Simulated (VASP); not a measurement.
# Li (I4/mmm) in VASP: notebook, part 2 of 2

VASP 6.6.1. The steps go on from the part before.

### 4 Single point, PBEsol (zz strain of +3 %)

The input, INCAR:

```
ALGO = Normal
EDIFF = 1E-6
ENCUT = 520
GGA = PS
ISIF = 2
ISMEAR = -1
LASPH = True
LCHARG = False
LREAL = False
LWAVE = False
NBANDS = 8
NELM = 80
PREC = Accurate
SIGMA = 0.08
```

The input, KPOINTS:

```
k-points
0
Gamma
  15 15 15
```

The input, POSCAR:

```
Li
1.0
   -1.7500000000      1.7500000000      1.8025000000
    1.7500000000     -1.7500000000      1.8025000000
    1.7500000000      1.7500000000     -1.8025000000
Li
1
Direct
    0.0000000000      0.0000000000      0.0000000000
```

Potentials or basis: VASP PAW PBE potentials, release 64 (Li_sv).

Run with:

```
cat potpaw_PBE.64/Li_sv/POTCAR > POTCAR
mpirun -np 1 vasp_std > vasp.out
```

OUTCAR:

```text
EDIFF = 1E-6
   ENCUT = 520
   GGA = PS
   ISIF = 2
   ISMEAR = -1
   LASPH = True
   LREAL = False
   NELM = 80
   PREC = Accurate

 ion  position               nearest neighbor table
   1  0.000  0.000  0.000-

  LATTYP: Found a body centered tetragonal cell.
 ALAT       =     3.5000000000
 C/A-ratio  =     1.0300000000

  Lattice vectors:

 A1 = (  -1.7500000000,   1.7500000000,   1.8025000000)
 A2 = (   1.7500000000,  -1.7500000000,   1.8025000000)
 A3 = (   1.7500000000,   1.7500000000,  -1.8025000000)

Analysis of symmetry for initial positions (statically):
=====================================================================
 Subroutine PRICEL returns:
 Original cell was already a primitive cell.

 Routine SETGRP: Setting up the symmetry group for a
 body centered tetragonal supercell.

 Subroutine GETGRP returns: Found 16 space group operations
 (whereof 16 operations were pure point group operations)
 out of a pool of 16 trial point group operations.

The static configuration has the point symmetry D_4h.

Analysis of symmetry for dynamics (positions and initial velocities):
=====================================================================
 Subroutine PRICEL returns:
 Original cell was already a primitive cell.

 Routine SETGRP: Setting up the symmetry group for a
 body centered tetragonal supercell.

 Subroutine GETGRP returns: Found 16 space group operations
 (whereof 16 operations were pure point group operations)
 out of a pool of 16 trial point group operations.

The dynamic configuration has the point symmetry D_4h.

 Subroutine INISYM returns: Found 16 space group operations
 (whereof 16 operations are pure point group operations),
 and found     1 'primitive' translations

----------------------------------------------------------------------------------------

                                     Primitive cell

  volume of cell :      22.0806

  direct lattice vectors                    reciprocal lattice vectors
    -1.750000000  1.750000000  1.802500000     0.000000000  0.285714286  0.277392510
     1.750000000 -1.750000000  1.802500000     0.285714286  0.000000000  0.277392510
     1.750000000  1.750000000 -1.802500000     0.285714286  0.285714286  0.000000000

  length of vectors
     3.061699895  3.061699895  3.061699895     0.398220112  0.398220112  0.404061018

  position of ions in fractional coordinates (direct lattice)
     0.000000000  0.000000000  0.000000000

  ion indices of the primitive-cell ions
   primitive index   ion index
                 1           1

----------------------------------------------------------------------------------------

 KPOINTS: k-points

Automatic generation of k-mesh.
 Grid dimensions read from file:
 generate k-points for:   15   15   15

 Generating k-lattice:

  Cartesian coordinates                     Fractional coordinates (reciprocal lattice)
     0.000000000  0.019047619  0.018492834     0.066666667  0.000000000  0.000000000
     0.019047619  0.000000000  0.018492834     0.000000000  0.066666667  0.000000000
     0.019047619  0.019047619  0.000000000     0.000000000  0.000000000  0.066666667

  Length of vectors
     0.026548007  0.026548007  0.026937401

  Shift w.r.t. Gamma in fractional coordinates (k-lattice)
     0.000000000  0.000000000  0.000000000

 Subroutine IBZKPT returns following result:
 ===========================================

 Found    288 irreducible k-points:

 Following reciprocal coordinates:
            Coordinates               Weight
  0.000000  0.000000  0.000000      1.000000
  0.066667  0.000000 -0.000000      8.000000
  0.133333  0.000000 -0.000000      8.000000
  0.200000  0.000000  0.000000      8.000000
  0.266667  0.000000 -0.000000      8.000000
  0.333333  0.000000 -0.000000      8.000000
[... 16 lines left out ...]
  0.133333  0.133333 -0.000000      8.000000
  0.200000  0.133333 -0.000000     16.000000
 [... further k-points ...]
   k-points           NKPTS =    288   k-points in BZ     NKDIM =    288   number of bands    NBANDS=      8
   number of dos      NEDOS =    301   number of ions     NIONS =      1
   total plane-waves  NPLWV =  13824
   dimension x,y,z NGX =    24 NGY =   24 NGZ =   24
   dimension x,y,z NGXF=    48 NGYF=   48 NGZF=   48
   ions per type =               1
   NGX,Y,Z   is equivalent  to a cutoff of  13.03, 13.03, 13.03 a.u.
   NGXF,Y,Z  is equivalent  to a cutoff of  26.06, 26.06, 26.06 a.u.
 SYSTEM =  unknown system
   PREC   = accura    normal or accurate (medium, high low for compatibility)
   ISTART =      0    job   : 0-new  1-cont  2-samecut
   ICHARG =      2    charge: 1-file 2-atom 10-const
   ISPIN  =      1    spin polarized calculation?
   LNONCOLLINEAR =      F non collinear calculations
   LSORBIT =      F    spin-orbit coupling
   LASPH  =      T    aspherical Exc in radial PAW
   ENCUT  =  520.0 eV  38.22 Ry    6.18 a.u.   5.69  5.69  5.69*2*pi/ulx,y,z
   NELM   =     80;   NELMIN=  2; NELMDL= -5     # of ELM steps
   EDIFF  = 0.1E-05   stopping-criterion for ELM
   LREAL  =      F    real-space projection
   EDIFFG = 0.1E-04   stopping-criterion for IOM
   NSW    =      0    number of steps for IOM
   IBRION =     -1    ionic relax: 0-MD 1-quasi-New 2-CG
   NFREE  =      0    steps in history (QN), initial steepest desc. (CG)
   ISIF   =      2    stress and relaxation
   ISYM   =      2    0-nonsym 1-usesym 2-fastsym
   POTIM  = 0.5000    time-step for ionic-motion
   TEBEG  =    0.0;   TEEND  =   0.0 temperature during run
   PSTRESS=    0.0 pullay stress
   NELECT =       3.0000    total number of electrons
   NUPDOWN=      -1.0000    fix difference up-down
   EMIN   =  10.00;   EMAX   =-10.00  energy-range for DOS
   EFERMI =   0.00;   METHOD = LEGACY
   ISMEAR =    -1;   SIGMA  =   0.08  broadening in eV -4-tet -1-fermi 0-gaus
   EFERMI_NEDOS =   21; number of points for ismear=-14 and -15
   IALGO  =     38    algorithm
   IMIX   =      4    mixing-type and parameters
     AMIX     =   0.40;   BMIX     =  1.00
     AMIX_MAG =   1.60;   BMIX_MAG =  1.00
  volume/ion in A,a.u.               =      22.08       149.01
  Fermi-wavevector in a.u.,A,eV,Ry     =   0.841611  1.590414  9.637133  0.708309
  Thomas-Fermi vector in A             =   1.956184
   LORBIT       =      0    0 simple, 1 ext, 2 COOP (PROOUT), +10 PAW based schemes
   GGA     = PS    functional components
   LHFCALC =     F    Hartree Fock is set to
   AEXX    =    0.0000 exact exchange contribution
   IVDW    =     0    specifies the selected vdW correction
   LEPSILON=     F    determine dielectric tensor
   LRPA    =     F    only Hartree local field effects (RPA)
 non-spin polarized calculation
  energy-cutoff  :      520.00
  volume of cell :       22.08
 maximum number of plane-waves:       611
   NGX = 11   NGY = 11   NGZ = 11

 number of electron       2.9999995 magnetization

 Free energy of the ion-electron system (eV)
  ---------------------------------------------------
  ext. energy  EPLUGINS =         0.00000000
  ---------------------------------------------------
  free energy    TOTEN  =        -1.96461404 eV

  energy without entropy =       -1.95361465  energy(sigma->0) =       -1.95911434

 E-fermi :   0.4264     XC(G=0):  -6.8123

 val. band max:        0.4238379297   @ k =  -0.2667   0.3333   0.2667
 cond. band min:       0.4276933622   @ k =  -0.3333   0.3333   0.2667
 fundamental gap:      0.0038554324
 Fermi energy:         0.4264494114

 k-point     1 :       0.0000    0.0000    0.0000
  band No.  band energies     occupation
      1     -45.6644      2.00000
      2      -3.0436      2.00000
      3      14.0783      0.00000
      4      14.2074      0.00000
      5      14.2075      0.00000
      6      18.5022      0.00000
      7      18.5022      0.00000
      8      19.1699      0.00000

 k-point     2 :       0.0667    0.0000   -0.0000
  band No.  band energies     occupation
      1     -45.6637      2.00000
      2      -2.9627      2.00000
      3      13.5502      0.00000
      4      13.8253      0.00000
      5      14.0295      0.00000
      6      17.5224      0.00000
      7      17.8600      0.00000
      8      18.9546      0.00000
[... 221 lines left out ...]
 k-point    23 :       0.1333    0.1333   -0.0000
  band No.  band energies     occupation
      1     -45.6581      2.00000
      2      -2.0841      2.00000
      3       9.8863      0.00000
      4      10.5269      0.00000
      5      12.4873      0.00000
      6      16.3093      0.00000
      7      16.6670      0.00000
      8      19.1803      0.00000

 k-point    24 :       0.2000    0.1333   -0.0000
  band No.  band energies     occupation
      1     -45.6553      2.00000
      2      -1.5246      2.00000
      3       8.1046      0.00000
      4       9.7134      0.00000
      5      11.8699      0.00000
      6      16.2986      0.00000
      7      16.7580      0.00000
      8      19.6463      0.00000

 [... further k-points ...]
[... 5 lines left out ...]
  --------------------------------------------------------------------------------------
  -------------------------------------------------------------------------------------
  Total       -0.1540672     -0.1540672     -0.1464625      0.0000000     -0.0000000      0.0000000
  in kB      -11.1791627    -11.1791627    -10.6273696      0.0000000     -0.0000000      0.0000000
  external PRESSURE =     -10.9952317 kB  Pullay stress =       0.0000000 kB

 VOLUME and BASIS-vectors are now :
 -----------------------------------------------------------------------------
  energy-cutoff  :      520.00
  volume of cell :       22.08
      direct lattice vectors                 reciprocal lattice vectors
    -1.750000000  1.750000000  1.802500000     0.000000000  0.285714286  0.277392510
     1.750000000 -1.750000000  1.802500000     0.285714286  0.000000000  0.277392510
     1.750000000  1.750000000 -1.802500000     0.285714286  0.285714286  0.000000000

 POSITION                                       TOTAL-FORCE (eV/Angst)
 -----------------------------------------------------------------------------------
      0.00000      0.00000      0.00000         0.000000     -0.000000      0.000000
 -----------------------------------------------------------------------------------
    total drift:                                0.000000      0.000000      0.000000

  FREE ENERGIE OF THE ION-ELECTRON SYSTEM (eV)
  ---------------------------------------------------
  free  energy   TOTEN  =        -1.9646140391 eV

  energy  without entropy=       -1.9536146495  energy(sigma->0) =       -1.95911434
```

OSZICAR:

```text
N       E                     dE             d eps       ncg     rms          rms(c)
DAV:   1    -0.179689320023E+00   -0.17969E+00   -0.69950E+02  4664   0.257E+02
DAV:   2    -0.194216182309E+01   -0.17625E+01   -0.17310E+01  6776   0.345E+01
DAV:   3    -0.196696119744E+01   -0.24799E-01   -0.24657E-01  5112   0.310E+00
DAV:   4    -0.196729706563E+01   -0.33587E-03   -0.33584E-03  7072   0.310E-01
DAV:   5    -0.196729896157E+01   -0.18959E-05   -0.18959E-05  5248   0.142E-02    0.406E-01
DAV:   6    -0.196542261765E+01    0.18763E-02   -0.57773E-04  6808   0.105E-01    0.227E-01
DAV:   7    -0.196460751445E+01    0.81510E-03   -0.13469E-03  6608   0.174E-01    0.266E-02
DAV:   8    -0.196461559012E+01   -0.80757E-05   -0.11824E-04  5328   0.558E-02    0.193E-03
DAV:   9    -0.196461449234E+01    0.10978E-05   -0.11108E-06  6136   0.859E-03    0.612E-04
DAV:  10    -0.196461403909E+01    0.45326E-06   -0.67022E-08  2792   0.167E-03
   1 F= -.19646140E+01 E0= -.19591143E+01  d E =-.109994E-01
```

stdout:

```text
POSCAR found type information on POSCAR Li
 POSCAR found :  1 types and       1 ions
 scaLAPACK will be used
 -----------------------------------------------------------------------------
|                                                                             |
|                                                                             |
|     You enforced a specific xc type in the INCAR file but a different       |
|     I HOPE YOU KNOW WHAT YOU ARE DOING!                                     |
|                                                                             |
 -----------------------------------------------------------------------------

 LDA part: xc-table for (Slater+PW92), standard interpolation
 POSCAR, INCAR and KPOINTS ok, starting setup
 FFT: planning ... GRIDC
 FFT: planning ... GRID_SOFT
 FFT: planning ... GRID
 WAVECAR not read
 entering main loop
```

Run time: 24 s. Hardware: 1 thread of Intel Xeon Platinum 8259CL at 2.50GHz (Skylake/Cascade Lake), shared host; peak memory 0.15 GiB.

What came out:

| Property | Result |
| --- | --- |
| Free energy | -1.9646 eV |
| Band gap on the k mesh | none (metal or under the smearing width) |

Caveat: the cutoff is under 1.25 times the usual one of these potentials, so pressure, stress and relaxed cells hold a basis-set (Pulay) error; the PAW data sets were made with another functional, which shifts forces and pressure a little.

### 5 The runs side by side

```csv
cell,gap on the mesh (eV)
zz strain of +1 %,none
zz strain of +2 %,none
zz strain of +3 %,none
```

Alike in all rows: task single point; level PBEsol; potentials or basis VASP PAW PBE potentials, release 64 (Li_sv); no spin polarisation; k mesh 15 × 15 × 15; cutoff (eV) 520; smearing fermi-dirac 0.08 eV.

Caveats: the cutoff is under 1.25 times the usual one of these potentials, so pressure, stress and relaxed cells hold a basis-set (Pulay) error; the PAW data sets were made with another functional, which shifts forces and pressure a little.

Absolute energies hang on the potentials; compare differences alone.
